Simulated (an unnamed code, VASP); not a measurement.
# C (undercooled, nearly rigid carbon at 4800 K) in two plane-wave programs

Wanted: the spread between two codes on one cell, functional and k mesh. Of the first pair: The structure shown is the start of the unnamed-code relaxation below; VASP solves that cell, so the two are compared at the walk's first step.

Method: plane waves, with VASP 6.6.1 beside it; PBE, in the unnamed code.

## Step 1: Starting point

The cell holds 160 atoms: 160 C. Cell: a = 11.204 Å, b = 11.504 Å, c = 11.379 Å, α = 91.2°, β = 90.6°, γ = 91.3°. As first built, before any earlier steps moved the atoms or strained the cell (in the runner's words): 160 atoms (160 C) placed at random at 1.8 g/cm^3, melted at 5500 K for 10 ps at fixed volume with the LCBOP (Los and Fasolino, Phys. Rev. B 68, 024107 (2003)). Snapshot at the end of a hold of 5 ps at 4800 K and fixed volume.

## Step 2: unnamed code: relaxation, PBE

The unnamed code runs on its default PAW (the set named soft_2) files.

The two programs are compared at the cell with which this relaxation starts, whose forces are those of its first step.

input.yaml

```yaml
crystal:
  lattice:
    - [11.20278, -0.12729, -0.05753]
    - [-0.12729, 11.50302, -0.121]
    - [-0.05753, -0.121, 11.37776]
  atoms:
    - { symbol: C, position: [0.6393, 0.89676, 0.49391] }
    - { symbol: C, position: [0.8692, 0.64583, 0.77905] }
    - { symbol: C, position: [0.39542, 0.31043, 0.05777] }
    - { symbol: C, position: [0.18866, 0.27131, 0.3392] }
    - { symbol: C, position: [0.9721, 0.75899, 0.19962] }
    - { symbol: C, position: [0.78276, 0.02394, 0.55768] }
    - { symbol: C, position: [0.90131, 0.13693, 0.27394] }
    - { symbol: C, position: [0.49136, 0.42977, 0.69078] }
    - { symbol: C, position: [0.79657, 0.16356, 0.84952] }
    - { symbol: C, position: [0.02348, 0.30734, 0.22886] }
    - { symbol: C, position: [0.83926, 0.76547, 0.8136] }
    - { symbol: C, position: [0.81878, 0.93125, 0.28457] }
    - { symbol: C, position: [0.02053, 0.2481, 0.86436] }
    - { symbol: C, position: [0.20517, 0.03051, 0.46835] }
    - { symbol: C, position: [0.16759, 0.55495, 0.19744] }
    - { symbol: C, position: [0.58423, 0.13806, 0.17175] }
    - { symbol: C, position: [0.24504, 0.56825, 0.9674] }
    - { symbol: C, position: [0.24538, 0.30106, 0.88968] }
    - { symbol: C, position: [0.31354, 0.11519, 0.05251] }
    - { symbol: C, position: [0.31724, 0.97314, 0.85291] }
    - { symbol: C, position: [0.14786, 0.59016, 0.50293] }
    - { symbol: C, position: [0.08027, 0.32731, 0.34176] }
    - { symbol: C, position: [0.92714, 0.57109, 0.50777] }
    - { symbol: C, position: [0.08878, 0.7884, 0.38336] }
    - { symbol: C, position: [0.84743, 0.83423, 0.05601] }
    - { symbol: C, position: [0.98944, 0.36597, 0.85396] }
    - { symbol: C, position: [0.25958, 0.29671, 0.44356] }
    - { symbol: C, position: [0.53045, 0.90375, 0.97067] }
    - { symbol: C, position: [0.8027, 0.23037, 0.64838] }
    - { symbol: C, position: [0.42743, 0.93915, 0.04532] }
[... 124 atom lines left out ...]
    - { symbol: C, position: [0.50896, 0.4688, 0.99962] }
    - { symbol: C, position: [0.28893, 0.86638, 0.34375] }
    - { symbol: C, position: [0.15056, 0.23044, 0.85169] }
    - { symbol: C, position: [0.73653, 0.78237, 0.88427] }
    - { symbol: C, position: [0.48139, 0.73159, 0.69936] }
    - { symbol: C, position: [0.67669, 0.56834, 0.73715] }
kpoints:
  mp_grid: { grid: [1, 1, 1] }
hamiltonian:
  xc: pbe
scf:
  occupations: { method: fermi_dirac, width: 0.05 }
output:
  forces: true
  eigenvalues: true
  stress: true
relax:
  f_tol: 0.05
  max_steps: 70
```

Command:

```console
$ dft run input.yaml --threads 4 --pin off --max-ram 8192MiB --backend cpu --events-out ev --progress --plain --runs-dir out
```

Numbers of over 12 decimals in the logs are rounded to 6 here.

Output:

```text
Warning: output.stress: scf.convergence.dr2_threshold = 1e-7 eV (the SCF's general default) is looser than the 1.08e-8 eV advised for a printed stress (1e-10 eV for each atom of the cell: 160, of which 108 are counted). What an SCF threshold leaves in a stress goes as its square root, and in the free energy as the threshold itself, and one threshold admits the most on a small cell: [figures from the program's tests c [...]
Engine: dft, x86_64-unknown-linux-gnu
Pseudopotentials: kind: paw
Pseudopotential: C, paw, valence charge 4, recommended cutoff 420 eV (normal), C.paw
Functional definition: PBE
  parameter kappa = 0.804
  parameter beta = 0.066725
  exchange = pbe_x(kappa = kappa, mu = beta*pi^2/3)
  correlation = pbe_c(beta = beta)
Crystal: 160 atoms, lattice volume = 1465.816 Å³
Basis set: ecut = 420 eV, 28635 PW (Γ), exchange–correlation on 150×160×160 points (8 copies of the dense FFT grid, shifted against one another)
Bands: 480, of which v1, the nominal top of the filled ones, is band 320 counted from 1 (319 counted from 0)
Symmetry: 1 space group operations
Space group: P1 (ITA 1), of the structure as read, at distance tolerance 1.1e-4 Å
k-points: 1
Non-local potential: C, projectors of the file, l = 0: 2, l = 1: 2, l = 2: 1
PAW form: soft (Blöchl's): semilocal exchange-correlation on the pseudo side does not see the compensation charge
PAW one-centre angular grid: C, 110 points (default); XC on 64 Gauss nodes
Initial density: superposition of atomic densities (neutral atoms: chi_scale 0, normalization atom), corrected by the library's trained network
Initial wavefunctions: pseudopotential atomic-orbital guess
Functional: x = pbe(κ = 0.804, μ = 0.219515), c = pbe(β = 0.066725)
SCF iter   1: F=—  HF=-40011.677969 eV  |F-HF|=—  |Δ(HF+E_count)|=         —  Δρ=1.61e-2  dr2=7.78e0  ethr=1.77e-3  ⟨swp⟩=6.0  Hψ=2133  notcnv=0  defer=107
preconditioner: auto → LDOS  [insulator: Δε(μ)=0.271 eV  Ē_g=14.658 eV  σ=0.050 eV  W_gap=0.87  n_scr=338 (ndim 8)  ℏωp=24.5 eV  f_vac=0.113  D(μ)=5.08/eV (n_scr^D=18)  ε∞_Penn≈3.8  β→1.0]
SCF iter   2: F=—  HF=-40013.102456 eV  |F-HF|=—  |Δ(HF+E_count)|=    1.42e0  Δρ=2.13e-2  dr2=2.47e1  ethr=1.21e-3  ⟨swp⟩=2.0  Hψ=781  notcnv=0  defer=136  recentre
SCF iter   3: F=—  HF=-40010.667905 eV  |F-HF|=—  |Δ(HF+E_count)|=    2.43e0  Δρ=6.63e-3  dr2=1.46e0  ethr=1.21e-3  ⟨swp⟩=3.0  Hψ=589  notcnv=0  defer=136
SCF iter   4: F=—  HF=-40010.530345 eV  |F-HF|=—  |Δ(HF+E_count)|=   1.38e-1  Δρ=1.74e-3  dr2=1.02e-1  ethr=2.27e-4  ⟨swp⟩=1.0  Hψ=552  notcnv=0  defer=136
SCF iter   5: F=—  HF=-40010.514562 eV  |F-HF|=—  |Δ(HF+E_count)|=   1.58e-2  Δρ=6.23e-4  dr2=9.47e-3  ethr=1.60e-5  ⟨swp⟩=2.0  Hψ=550  notcnv=0  defer=136
SCF iter   6: F=—  HF=-40010.513698 eV  |F-HF|=—  |Δ(HF+E_count)|=   8.64e-4  Δρ=3.87e-4  dr2=3.90e-3  ethr=1.48e-6  ⟨swp⟩=2.0  Hψ=602  notcnv=0  defer=136
SCF iter   7: F=—  HF=-40010.513443 eV  |F-HF|=—  |Δ(HF+E_count)|=   2.55e-4  Δρ=1.85e-4  dr2=7.53e-4  ethr=6.09e-7  ⟨swp⟩=2.0  Hψ=602  notcnv=0  defer=136
SCF iter   8: F=—  HF=-40010.513386 eV  |F-HF|=—  |Δ(HF+E_count)|=   5.70e-5  Δρ=9.42e-5  dr2=1.80e-4  ethr=1.18e-7  ⟨swp⟩=2.0  Hψ=466  notcnv=0  defer=136
SCF iter   9: F=—  HF=-40010.513381 eV  |F-HF|=—  |Δ(HF+E_count)|=   4.64e-6  Δρ=5.43e-5  dr2=6.74e-5  ethr=2.81e-8  ⟨swp⟩=2.0  Hψ=599  notcnv=0  defer=136
SCF iter  10: F=-40010.513357 eV  HF=-40010.513377 eV  |F-HF|=1.96e-5  |Δ(HF+E_count)|=   4.53e-6  Δρ=3.09e-5  dr2=2.46e-5  ethr=9.77e-9  ⟨swp⟩=21.0  Hψ=2978  notcnv=0
SCF 1 converged in 10 iterations: F = -40010.513357 eV  dr2 = 2.46e-5
  greatest PAW one-centre occupation: 0.727 electrons in one spin orbital (limit 2), on the C atom at site 94 (counted from 0), in its partial waves of l = 0
relax step   1: F+E_penalty+E_count = -40010.51335695 eV  Δ(F+E_penalty+E_count) = +0.000e0 eV  max|allowed force component| = 1.432e0 eV/Å  Δτ_max = 0.0000 Å  (10 SCF iters, dr2 threshold 6.25e-5 eV, accepted)
Initial density: handed on by an earlier stage of this run
[...]
- { symbol: C, position: [0.461111, 0.597713, 0.236110] }
    - { symbol: C, position: [0.191359, 0.133092, 0.541594] }
    - { symbol: C, position: [0.385308, 0.746058, 0.094671] }
    - { symbol: C, position: [0.482723, 0.388901, 0.100029] }
    - { symbol: C, position: [0.716710, 0.854001, 0.234097] }
    - { symbol: C, position: [0.036636, 0.636314, 0.500358] }
    - { symbol: C, position: [0.032847, 0.837007, 0.594026] }
    - { symbol: C, position: [0.089481, 0.354289, 0.141261] }
    - { symbol: C, position: [0.143038, 0.468807, 0.132196] }
    - { symbol: C, position: [0.754933, 0.732399, 0.207303] }
    - { symbol: C, position: [0.812838, 0.758670, 0.555605] }
    - { symbol: C, position: [0.543761, 0.408726, 0.214232] }
    - { symbol: C, position: [0.185003, 0.809943, 0.311749] }
    - { symbol: C, position: [0.861746, 0.757375, 0.139463] }
    - { symbol: C, position: [0.056473, 0.414861, 0.426110] }
    - { symbol: C, position: [0.050714, 0.038265, 0.653059] }
    - { symbol: C, position: [0.394682, 0.880905, 0.279558] }
    - { symbol: C, position: [0.270221, 0.410617, 0.471296] }
    - { symbol: C, position: [0.069805, 0.752771, 0.132882] }
    - { symbol: C, position: [0.639536, 0.882991, 0.037146] }
    - { symbol: C, position: [0.274530, 0.824600, 0.103798] }
    - { symbol: C, position: [0.649733, 0.586568, 0.861102] }
    - { symbol: C, position: [0.227735, 0.898192, 0.011029] }
    - { symbol: C, position: [0.517401, 0.761962, 0.909810] }
[...]
- { symbol: C, position: [0.566914, 0.514534, 0.921241] }
    - { symbol: C, position: [0.320718, 0.990733, 0.982204] }
    - { symbol: C, position: [0.507224, 0.462553, 1.004680] }
    - { symbol: C, position: [0.289122, 0.870766, 0.346035] }
    - { symbol: C, position: [0.152954, 0.223012, 0.858531] }
    - { symbol: C, position: [0.740740, 0.778483, 0.879954] }
    - { symbol: C, position: [0.479587, 0.674584, 0.694649] }
    - { symbol: C, position: [0.678688, 0.566253, 0.736099] }
```

Elapsed: 3.7 min, on 4 threads of Intel Xeon 6975P-C (Granite Rapids), shared host; peak memory 2.2 GiB.

In the SCF lines HF is the Harris–Foulkes energy and dr2 the Hartree energy of the density residual, in eV; the loop may stop once dr2 is under the threshold and the program's other checks hold. Hψ counts applications of the Hamiltonian.

## Step 3: VASP: single point, PBE, start cell, pair 1

The same cell, functional, mesh and smearing now go to VASP, with its own data sets.

Lines of VASP's logs that name or quote its potential files are left out.

INCAR

```
SYSTEM = C
PREC = Accurate
ENCUT = 520
EDIFF = 1E-06
NELM = 120
ISMEAR = -1
SIGMA = 0.05
LREAL = Auto
ALGO = Normal
GGA = PE
NBANDS = 432
LORBIT = 11
LWAVE = .FALSE.
LCHARG = .FALSE.
ISIF = 2
LASPH = .TRUE.
GGA_COMPAT = .FALSE.
```

POSCAR

```
C
1.0
   11.2027800000     -0.1272900000     -0.0575300000
   -0.1272900000     11.5030200000     -0.1210000000
   -0.0575300000     -0.1210000000     11.3777600000
C
160
Direct
    0.6393023087      0.8967592749      0.4939097796
    0.8691973411      0.6458308556      0.7790505738
    0.3954231620      0.3104335883      0.0577715788
    0.1886629187      0.2713077601      0.3392040276
    0.9720976687      0.7589913516      0.1996230130
    0.7827638263      0.0239430235      0.5576782696
    0.9013110315      0.1369270496      0.2739397383
    0.4913642826      0.4297680588      0.6907836096
    0.7965694077      0.1635559228      0.8495184381
    0.0234841918      0.3073437788      0.2288622403
    0.8392597559      0.7654663326      0.8135963529
    0.8187797899      0.9312472395      0.2845714198
    0.0205312794      0.2481001690      0.8643618151
    0.2051658804      0.0305125212      0.4683518731
    0.1675921848      0.5549518897      0.1974369961
    0.5842259524      0.1380635452      0.1717487632
    0.2450361978      0.5682460919      0.9674008513
    0.2453770364      0.3010587742      0.8896781662
    0.3135368125      0.1151927171      0.0525126292
    0.3172372626      0.9731429829      0.8529096202
    0.1478610226      0.5901559541      0.5029298663
    0.0802679976      0.3273114226      0.3417564178
    0.9271364583      0.5710895825      0.5077660278
    0.0887824581      0.7884006075      0.3833622900
    0.8474335241      0.8342285158      0.0560122995
    0.9894430280      0.3659712724      0.8539558913
    0.2595771554      0.2967057784      0.4435613753
    0.5304470211      0.9037515267      0.9706717800
    0.8026958554      0.2303681623      0.6483836573
    0.4274342563      0.9391526482      0.0453189172
[... 124 atom lines left out ...]
    0.5089613289      0.4688020519      0.9996172879
    0.2889334204      0.8663787951      0.3437543219
    0.1505635332      0.2304368713      0.8516917901
    0.7365279353      0.7823727687      0.8842724365
    0.4813857042      0.7315902944      0.6993570391
    0.6766938394      0.5683404301      0.7371485590
```

KPOINTS

```
Automatic mesh
0
Gamma
1 1 1
0 0 0
```

PAW data sets: C (PBE family, release 64).

Command:

```console
$ export OMP_NUM_THREADS=3
$ mpirun -np 1 vasp_gam
```

Output:

```text
[banner, memory and clock lines left out]
running    1 mpi-ranks, on    1 nodes
[...]
Offloading initialized ...    1 GPUs detected
[...]
LDA part: xc-table for (Slater+PW92), standard interpolation
 POSCAR, INCAR and KPOINTS ok, starting setup
[...]
entering main loop
       N       E                     dE             d eps       ncg     rms          rms(c)
DAV:   1     0.473250067367E+04    0.47325E+04   -0.37333E+05   864   0.147E+03
DAV:   2    -0.980115915115E+03   -0.57126E+04   -0.53836E+04  1136   0.346E+02
DAV:   3    -0.142466765891E+04   -0.44455E+03   -0.43284E+03  1024   0.964E+01
DAV:   4    -0.143797824265E+04   -0.13311E+02   -0.13217E+02  1064   0.178E+01
[...]
DAV:  18    -0.133576591328E+04   -0.17181E-04   -0.62048E-05   936   0.146E-02    0.179E-02
DAV:  19    -0.133576591167E+04    0.16048E-05   -0.25571E-05   944   0.867E-03    0.580E-03
DAV:  20    -0.133576591101E+04    0.66847E-06   -0.46027E-06   864   0.380E-03
   1 F= -.13357659E+04 E0= -.13356961E+04  d E =-.139666E+00
```

OUTCAR, selected parts (step 3):

```text
  FREE ENERGIE OF THE ION-ELECTRON SYSTEM (eV)
  ---------------------------------------------------
  free  energy   TOTEN  =     -1335.7659110060 eV

  energy  without entropy=    -1335.6262451222  energy(sigma->0) =    -1335.69607806
```

The run ends at a pressure of 16.54 GPa, with forces up to 1.6 eV/Å.

## Step 4: Side by side

Known differences besides the potentials themselves: the cutoff is 420 eV in the unnamed code and 520 eV in VASP (PREC = Accurate, projectors in real space). Total energies have different zeros and are not compared.

Forces on 10 of the 160 atoms, those with the largest forces and the largest differences (eV/Å; atoms numbered as in POSCAR):

```tsv
atom	unnamed code x, y, z	VASP x, y, z
C14	-0.991, 0.743, 0.081	-1.007, 0.792, 0.106
C32	-0.791, -0.499, -0.788	-0.851, -0.487, -0.808
C39	1.054, -0.002, 0.144	1.135, -0.030, 0.154
C71	1.000, 0.515, 0.588	1.022, 0.543, 0.603
C95	0.153, 0.154, -1.038	0.163, 0.155, -1.136
C146	-0.407, -0.887, 0.887	-0.416, -0.902, 0.916
C150	0.796, 0.083, 1.112	0.858, 0.075, 1.143
C151	-0.064, 0.407, 1.172	-0.075, 0.420, 1.193
C152	0.673, 0.191, 1.432	0.675, 0.195, 1.490
C153	0.923, 0.187, -0.348	1.006, 0.222, -0.367
```

The forces differ by 20 meV/Å r.m.s., which is 5.1 % of the r.m.s. force of 0.399 eV/Å (both taken over all components).

## Step 5: unnamed code: relaxation, PBE

This run makes the geometry at which the two programs are then compared.

The structure compared here is the end of the unnamed-code relaxation.

This is the run of step 2 again, met here at its other cell.

## Step 6: VASP: single point, PBE, relaxed atoms in a fixed cell, pair 2

The same cell, functional, mesh and smearing now go to VASP, with its own data sets.

Changes to INCAR since step 3:

```diff
@@ -2,3 +2,3 @@
 PREC = Accurate
-ENCUT = 520
+ENCUT = 600
 EDIFF = 1E-06
```

POSCAR

```
C
1.0
   11.2027800000     -0.1272900000     -0.0575300000
   -0.1272900000     11.5030200000     -0.1210000000
   -0.0575300000     -0.1210000000     11.3777600000
C
160
Direct
    0.6322000000      0.9026300000      0.5079300000
    0.8720700000      0.6415100000      0.7724100000
    0.3913500000      0.3038500000      0.0653000000
    0.1881900000      0.2658600000      0.3346000000
    0.9728800000      0.7589600000      0.1998000000
    0.7846200000      0.0312100000      0.5574500000
    0.8937500000      0.1363800000      0.2796900000
    0.4769500000      0.4474000000      0.6926300000
    0.7915200000      0.1679400000      0.8553800000
    0.0132400000      0.3080900000      0.2314300000
    0.8431700000      0.7613700000      0.8097900000
    0.8118200000      0.9249700000      0.2893800000
    0.0217400000      0.2452300000      0.8718100000
    0.1944700000      0.0375300000      0.4641400000
    0.1675300000      0.5569900000      0.2072600000
    0.5800600000      0.1283200000      0.1685900000
    0.2458100000      0.5696500000      0.9716300000
    0.2458200000      0.3003200000      0.8938000000
    0.2970500000      0.1124400000      0.0428600000
    0.3315100000      0.9666000000      0.8458100000
    0.1532600000      0.5925900000      0.4931600000
    0.0785900000      0.3216400000      0.3420200000
    0.9292500000      0.5735000000      0.5039900000
    0.0881300000      0.7915100000      0.3833700000
    0.8513100000      0.8363800000      0.0531000000
    0.9946200000      0.3639700000      0.8577000000
    0.2671600000      0.2971200000      0.4346200000
    0.5339300000      0.8960000000      0.9594600000
    0.8047300000      0.2389600000      0.6547100000
    0.4398300000      0.9578800000      0.0432000000
[... 124 atom lines left out ...]
    0.5072200000      0.4625500000      0.0046800000
    0.2891200000      0.8707700000      0.3460300000
    0.1529500000      0.2230100000      0.8585300000
    0.7407400000      0.7784800000      0.8799500000
    0.4795900000      0.6745800000      0.6946500000
    0.6786900000      0.5662500000      0.7361000000
```

KPOINTS is that of step 3.

Output:

```text
[... set-up lines as in an earlier step ...]
 entering main loop
       N       E                     dE             d eps       ncg     rms          rms(c)
DAV:   1     0.498114491049E+04    0.49811E+04   -0.40112E+05   864   0.164E+03
DAV:   2    -0.933185112207E+03   -0.59143E+04   -0.55567E+04  1104   0.357E+02
DAV:   3    -0.141471397003E+04   -0.48153E+03   -0.46819E+03  1016   0.100E+02
DAV:   4    -0.143022837473E+04   -0.15514E+02   -0.15390E+02  1064   0.190E+01
[...]
DAV:  19    -0.133884567046E+04   -0.85891E-05   -0.31494E-05   920   0.994E-03    0.135E-02
DAV:  20    -0.133884567008E+04    0.38247E-06   -0.13624E-05   984   0.513E-03    0.430E-03
DAV:  21    -0.133884567040E+04   -0.31955E-06   -0.24904E-06   704   0.283E-03
   1 F= -.13388457E+04 E0= -.13387544E+04  d E =-.182630E+00
```

Parts of OUTCAR (step 6):

```text
  FREE ENERGIE OF THE ION-ELECTRON SYSTEM (eV)
  ---------------------------------------------------
  free  energy   TOTEN  =     -1338.8456703956 eV

  energy  without entropy=    -1338.6630400631  energy(sigma->0) =    -1338.75435523
```

The run ends at a pressure of 7.78 GPa, with forces up to 0.088 eV/Å.

## Step 7: Differences

What differs besides the data sets and the points named for the pairs above, as far as they apply: the cutoff is 420 eV in the unnamed code and 600 eV in VASP (PREC = Accurate, projectors in real space). Total energies have different zeros and are not compared.

Both answers:

```tsv
quantity	unnamed code	VASP	difference
pressure (GPa)	7.79	7.78	+0.01
```

The largest component of a force difference here is 73 meV/Å.

## Step 8: What came out

```
r.m.s. force difference (single point, PBE, start cell, pair 1)                    : 5.1 % of the r.m.s. force
r.m.s. force difference (single point, PBE, relaxed atoms in a fixed cell, pair 2) : 18 meV/Å
```

The r.m.s. force difference is 5.1 % of the r.m.s. force (single point, PBE, start cell, pair 1), beyond the 3 % picked in this series as the mark of a large difference. What causes the difference of the single point, PBE, start cell, pair 1 pair stays open here. What causes the difference of the single point, PBE, relaxed atoms in a fixed cell, pair 2 pair stays open here. How closely two codes agree says nothing of how well the functional describes the real material.

[Lines on the potential files, build, host, timing and source positions are cut from VASP's logs without a mark.]

[Logs are printed without paths, hosts, clocks, repeated set-up lines and the standing remarks that a program may print on its own settings, such as how far it seeks lower states.]

[Hosts, paths, dates, database ids (printed as entryN), source tags and the programs' standing remarks are cut or masked in the printed files.]

[VASP runs that did not converge can be left out without a line of their own.]
